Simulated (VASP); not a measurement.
# Cs2InBiF6 (Fm-3m) in VASP: a series of runs, part 2 of 3

VASP 6.6.1.

### 3 Relaxation of the atoms, r2SCAN (23.50 Å³/atom)

This run uses another cell than the first one, of 23.50 Å³/atom.

File POSCAR:

```
Cs2InBiF6
1.0
    0.0000000000      4.8982058557      4.8982058557
    4.8982058557      0.0000000000      4.8982058557
    4.8982058557      4.8982058557      0.0000000000
Cs In Bi F
2 1 1 6
Direct
    0.7500000000      0.7500000000      0.7500000000
    0.2500000000      0.2500000000      0.2500000000
    0.5000000000      0.5000000000      0.5000000000
    0.0000000000      0.0000000000      0.0000000000
    0.7669411205      0.2330588795      0.2330588795
    0.2330588795      0.2330588795      0.7669411205
    0.2330588795      0.7669411205      0.7669411205
    0.2330588795      0.7669411205      0.2330588795
    0.7669411205      0.2330588795      0.7669411205
    0.7669411205      0.7669411205      0.2330588795
```

File INCAR.step1:

```
  PREC = Accurate
  ENCUT = 520
  ISMEAR = 0
  SIGMA = 0.02
  LREAL = False
  LASPH = True
  NELM = 80
  GGA = PE
  ALGO = Normal
  EDIFF = 1E-4
  LWAVE = True
  LCHARG = False
  KPAR = 4
```

File INCAR.step2:

```
  PREC = Accurate
  ENCUT = 520
  EDIFF = 1E-6
  ISMEAR = 0
  SIGMA = 0.02
  LREAL = False
  LASPH = True
  NELM = 80
  ALGO = Normal
  ISIF = 2
  LWAVE = False
  LCHARG = False
  METAGGA = R2SCAN
  LMIXTAU = True
  IBRION = 2
  NSW = 50
  EDIFFG = -0.01
  ISTART = 1
  KPAR = 4
```

File KPOINTS:

```
Automatic mesh
0
Gamma
  6 6 6
```

Potentials or basis: VASP PAW PBE potentials, release 64 (Cs_sv, In_d, Bi_d, F).

On the command line:

```
> cat potpaw_PBE.64/Cs_sv/POTCAR potpaw_PBE.64/In_d/POTCAR potpaw_PBE.64/Bi_d/POTCAR potpaw_PBE.64/F/POTCAR > POTCAR
> cp INCAR.step1 INCAR
> mpirun -np 4 vasp_std > vasp.out
> cp INCAR.step2 INCAR
> mpirun -np 4 vasp_std > vasp.out
```

OUTCAR:

```text
PREC = Accurate
   ENCUT = 520
   EDIFF = 1E-6
   ISMEAR = 0
   LREAL = False
   LASPH = True
   NELM = 80
   ISIF = 2
   METAGGA = R2SCAN
   IBRION = 2
   NSW = 50
   EDIFFG = -0.01
   ISTART = 1

 ion  position               nearest neighbor table
   1  0.750  0.750  0.750-
   2  0.250  0.250  0.250-
   3  0.500  0.500  0.500-   5 2.62   6 2.62   7 2.62   8 2.62   9 2.62  10 2.62
   4  0.000  0.000  0.000-   5 2.28   6 2.28   7 2.28   8 2.28   9 2.28  10 2.28
   5  0.767  0.233  0.233-   4 2.28   3 2.62
   6  0.233  0.233  0.767-   4 2.28   3 2.62
   7  0.233  0.767  0.767-   4 2.28   3 2.62
   8  0.233  0.767  0.233-   4 2.28   3 2.62
   9  0.767  0.233  0.767-   4 2.28   3 2.62
  10  0.767  0.767  0.233-   4 2.28   3 2.62

  LATTYP: Found a face centered cubic cell.
 ALAT       =     9.7964117114

  Lattice vectors:

 A1 = (   0.0000000000,   4.8982058557,   4.8982058557)
 A2 = (   4.8982058557,   0.0000000000,   4.8982058557)
 A3 = (   4.8982058557,   4.8982058557,   0.0000000000)

Analysis of symmetry for initial positions (statically):
=====================================================================
 Subroutine PRICEL returns:
 Original cell was already a primitive cell.

 Routine SETGRP: Setting up the symmetry group for a
 face centered cubic supercell.

 Subroutine GETGRP returns: Found 48 space group operations
 (whereof 48 operations were pure point group operations)
 out of a pool of 48 trial point group operations.

The static configuration has the point symmetry O_h .

Analysis of symmetry for dynamics (positions and initial velocities):
=====================================================================
 Subroutine PRICEL returns:
 Original cell was already a primitive cell.

 Routine SETGRP: Setting up the symmetry group for a
 face centered cubic supercell.

 Subroutine GETGRP returns: Found 48 space group operations
 (whereof 48 operations were pure point group operations)
 out of a pool of 48 trial point group operations.

The dynamic configuration has the point symmetry O_h .

 Subroutine INISYM returns: Found 48 space group operations
 (whereof 48 operations are pure point group operations),
 and found     1 'primitive' translations

----------------------------------------------------------------------------------------

                                     Primitive cell

  volume of cell :     235.0396

  direct lattice vectors                    reciprocal lattice vectors
     0.000000000  4.898205856  4.898205856    -0.102078192  0.102078192  0.102078192
     4.898205856  0.000000000  4.898205856     0.102078192 -0.102078192  0.102078192
     4.898205856  4.898205856  0.000000000     0.102078192  0.102078192 -0.102078192

  length of vectors
     6.927109152  6.927109152  6.927109152     0.176804616  0.176804616  0.176804616

  position of ions in fractional coordinates (direct lattice)
     0.750000000  0.750000000  0.750000000
     0.250000000  0.250000000  0.250000000
     0.500000000  0.500000000  0.500000000
     0.000000000  0.000000000  0.000000000
     0.766941121  0.233058879  0.233058879
     0.233058879  0.233058879  0.766941121
     0.233058879  0.766941121  0.766941121
     0.233058879  0.766941121  0.233058879
     0.766941121  0.233058879  0.766941121
     0.766941121  0.766941121  0.233058879

  ion indices of the primitive-cell ions
   primitive index   ion index
                 1           1
                 2           2
                 3           3
                 4           4
                 5           5
                 6           6
                 7           7
                 8           8
                 9           9
                10          10

----------------------------------------------------------------------------------------

 KPOINTS: Automatic mesh

Automatic generation of k-mesh.
 Grid dimensions read from file:
 generate k-points for:    6    6    6

 Generating k-lattice:

  Cartesian coordinates                     Fractional coordinates (reciprocal lattice)
    -0.017013032  0.017013032  0.017013032     0.166666667  0.000000000  0.000000000
     0.017013032 -0.017013032  0.017013032     0.000000000  0.166666667  0.000000000
     0.017013032  0.017013032 -0.017013032     0.000000000  0.000000000  0.166666667

  Length of vectors
     0.029467436  0.029467436  0.029467436

  Shift w.r.t. Gamma in fractional coordinates (k-lattice)
     0.000000000  0.000000000  0.000000000

 Subroutine IBZKPT returns following result:
 ===========================================

 Found     16 irreducible k-points:

 Following reciprocal coordinates:
            Coordinates               Weight
  0.000000  0.000000  0.000000      1.000000
  0.166667  0.000000  0.000000      8.000000
  0.333333  0.000000  0.000000      8.000000
  0.500000  0.000000  0.000000      4.000000
  0.166667  0.166667  0.000000      6.000000
  0.333333  0.166667  0.000000     24.000000
[... 8 lines left out ...]
 -0.333333  0.333333  0.166667     24.000000
 -0.333333  0.500000  0.166667     12.000000
   k-points           NKPTS =     16   k-points in BZ     NKDIM =     16   number of bands    NBANDS=     52
   number of dos      NEDOS =    301   number of ions     NIONS =     10
   total plane-waves  NPLWV = 157464
   dimension x,y,z NGX =    54 NGY =   54 NGZ =   54
   dimension x,y,z NGXF=   108 NGYF=  108 NGZF=  108
   ions per type =               2   1   1   6
   NGX,Y,Z   is equivalent  to a cutoff of  12.96, 12.96, 12.96 a.u.
   NGXF,Y,Z  is equivalent  to a cutoff of  25.92, 25.92, 25.92 a.u.
 SYSTEM =  unknown system
   PREC   = accura    normal or accurate (medium, high low for compatibility)
   ISTART =      1    job   : 0-new  1-cont  2-samecut
   ICHARG =      0    charge: 1-file 2-atom 10-const
   ISPIN  =      1    spin polarized calculation?
   LNONCOLLINEAR =      F non collinear calculations
   LSORBIT =      F    spin-orbit coupling
   LASPH  =      T    aspherical Exc in radial PAW
   ENCUT  =  520.0 eV  38.22 Ry    6.18 a.u.  12.88 12.88 12.88*2*pi/ulx,y,z
   NELM   =     80;   NELMIN=  2; NELMDL=  0     # of ELM steps
   EDIFF  = 0.1E-05   stopping-criterion for ELM
   LREAL  =      F    real-space projection
   EDIFFG = -.1E-01   stopping-criterion for IOM
   NSW    =     50    number of steps for IOM
   IBRION =      2    ionic relax: 0-MD 1-quasi-New 2-CG
   NFREE  =      1    steps in history (QN), initial steepest desc. (CG)
   ISIF   =      2    stress and relaxation
   ISYM   =      2    0-nonsym 1-usesym 2-fastsym
   POTIM  = 0.5000    time-step for ionic-motion
   TEBEG  =    0.0;   TEEND  =   0.0 temperature during run
   PSTRESS=    0.0 pullay stress
   NELECT =      88.0000    total number of electrons
   NUPDOWN=      -1.0000    fix difference up-down
   EMIN   =  10.00;   EMAX   =-10.00  energy-range for DOS
   EFERMI =   0.00;   METHOD = LEGACY
   ISMEAR =     0;   SIGMA  =   0.02  broadening in eV -4-tet -1-fermi 0-gaus
   EFERMI_NEDOS =   21; number of points for ismear=-14 and -15
   IALGO  =     38    algorithm
   IMIX   =      4    mixing-type and parameters
     AMIX     =   0.40;   BMIX     =  1.00
     AMIX_MAG =   1.60;   BMIX_MAG =  1.00
  volume/ion in A,a.u.               =      23.50       158.61
  Fermi-wavevector in a.u.,A,eV,Ry     =   1.179928  2.229740 18.942427  1.392229
  Thomas-Fermi vector in A             =   2.316229
   LORBIT       =      0    0 simple, 1 ext, 2 COOP (PROOUT), +10 PAW based schemes
   METAGGA = R2SCAN    functional components
   LHFCALC =     F    Hartree Fock is set to
   AEXX    =    0.0000 exact exchange contribution
   IVDW    =     0    specifies the selected vdW correction
   LEPSILON=     F    determine dielectric tensor
   LRPA    =     F    only Hartree local field effects (RPA)
 conjugate gradient relaxation of ions
 non-spin polarized calculation
 Gauss-broadening in eV      SIGMA  =   0.02
  energy-cutoff  :      520.00
  volume of cell :      235.04
 maximum number of plane-waves:      6346
 NGX is ok and might be reduce to    54
   NGX = 25   NGY = 25   NGZ = 25

--------------------------------------- Ionic step        1  -------------------------------------------

 number of electron      87.9999959 magnetization

 Free energy of the ion-electron system (eV)
  ---------------------------------------------------
  ext. energy  EPLUGINS =         0.00000000
  ---------------------------------------------------
  free energy    TOTEN  =      -175.35029384 eV

  energy without entropy =     -175.35029384  energy(sigma->0) =     -175.35029384

------------------------ aborting loop because EDIFF is reached ----------------------------------------

  FORCE on cell =-STRESS in cart. coord.  units (eV):
  Direction    XX          YY          ZZ          XY          YZ          ZX
  --------------------------------------------------------------------------------------
  -------------------------------------------------------------------------------------
  Total       -1.8169089     -1.8169089     -1.8169089      0.0000000     -0.0000000      0.0000000
  in kB      -12.3851891    -12.3851891    -12.3851891      0.0000000     -0.0000000      0.0000000
  external PRESSURE =     -12.3851891 kB  Pullay stress =       0.0000000 kB
[... 75 lines left out ...]
--------------------------------------- Ionic step        3  -------------------------------------------

 number of electron      87.9999941 magnetization

 Free energy of the ion-electron system (eV)
  ---------------------------------------------------
  ext. energy  EPLUGINS =         0.00000000
  ---------------------------------------------------
  free energy    TOTEN  =      -175.35455730 eV

  energy without entropy =     -175.35455730  energy(sigma->0) =     -175.35455730

 E-fermi :   2.1595     XC(G=0):  -8.8185

 val. band max:        2.0608808986   @ k =   0.0000   0.0000   0.0000
 cond. band min:       4.5772605974   @ k =   0.0000   0.0000   0.0000
 fundamental gap:      2.5163796989
 Fermi energy:         2.1595417698

 k-point     1 :       0.0000    0.0000    0.0000
  band No.  band energies     occupation
      1     -23.0806      2.00000
      2     -23.0806      2.00000
      3     -22.6201      2.00000
      4     -22.3710      2.00000
      5     -22.3710      2.00000
      6     -22.3710      2.00000
[... 906 lines left out ...]
  FREE ENERGIE OF THE ION-ELECTRON SYSTEM (eV)
  ---------------------------------------------------
  free  energy   TOTEN  =      -175.3545572975 eV

  energy  without entropy=     -175.3545572975  energy(sigma->0) =     -175.35455730

 reached required accuracy - stopping structural energy minimisation
```

It took 10 min on 4 MPI ranks of AMD EPYC 9R45 (Zen 5), shared host; peak memory 0.58 GiB.

What came out:

```
Free energy               : -175.3546 eV
Energy gained by relaxing : 0.4 meV/atom
Ionic steps               : 3
Pressure after relaxing   : -1.0 GPa
Band gap on the k mesh    : 2.52 eV
```

Step by step:
```
step  energy change (eV)  largest force (eV/Å)  pressure (GPa)
   1              0.0000                0.1313           -1.24
   2             -0.0035                0.0544           -1.08
   3             -0.0043                0.0016           -0.97
```

Final structure:
```
Cs In Bi F
1.0
     0.00000    4.89821    4.89821
     4.89821    0.00000    4.89821
     4.89821    4.89821    0.00000
Cs In Bi F
2 1 1 6
Cartesian
  7.3473 7.3473 7.3473
  2.4491 2.4491 2.4491
  4.8982 4.8982 4.8982
  0.0000 0.0000 0.0000
  2.2726 4.8982 4.8982
  4.8982 4.8982 2.2726
  7.5239 4.8982 4.8982
  4.8982 2.2726 4.8982
  4.8982 7.5239 4.8982
  4.8982 4.8982 7.5239
```

Levels at points of the mesh, in eV from the valence-band top:
```csv
k point,band 40,band 41,band 42,band 43,band 44,band 45,band 46,band 47,band 48,band 49
"(0.00, 0.00, 0.00)",-4.36,-4.25,-4.25,-4.25,0.00,2.52,2.52,2.52,4.50,4.50
"(0.50, 0.00, 0.00)",-4.33,-4.33,-4.32,-2.73,-1.38,3.77,3.77,4.17,4.19,4.20
"(0.50, 0.50, 0.00)",-4.41,-4.41,-4.26,-2.57,-0.67,2.85,3.38,3.38,5.05,5.05
```

Caveat: the PAW data sets were made with another functional, which shifts forces and pressure a little; spin-orbit coupling is left out, which moves the levels of the heavy elements.

(Continued in part 3 of 3.)
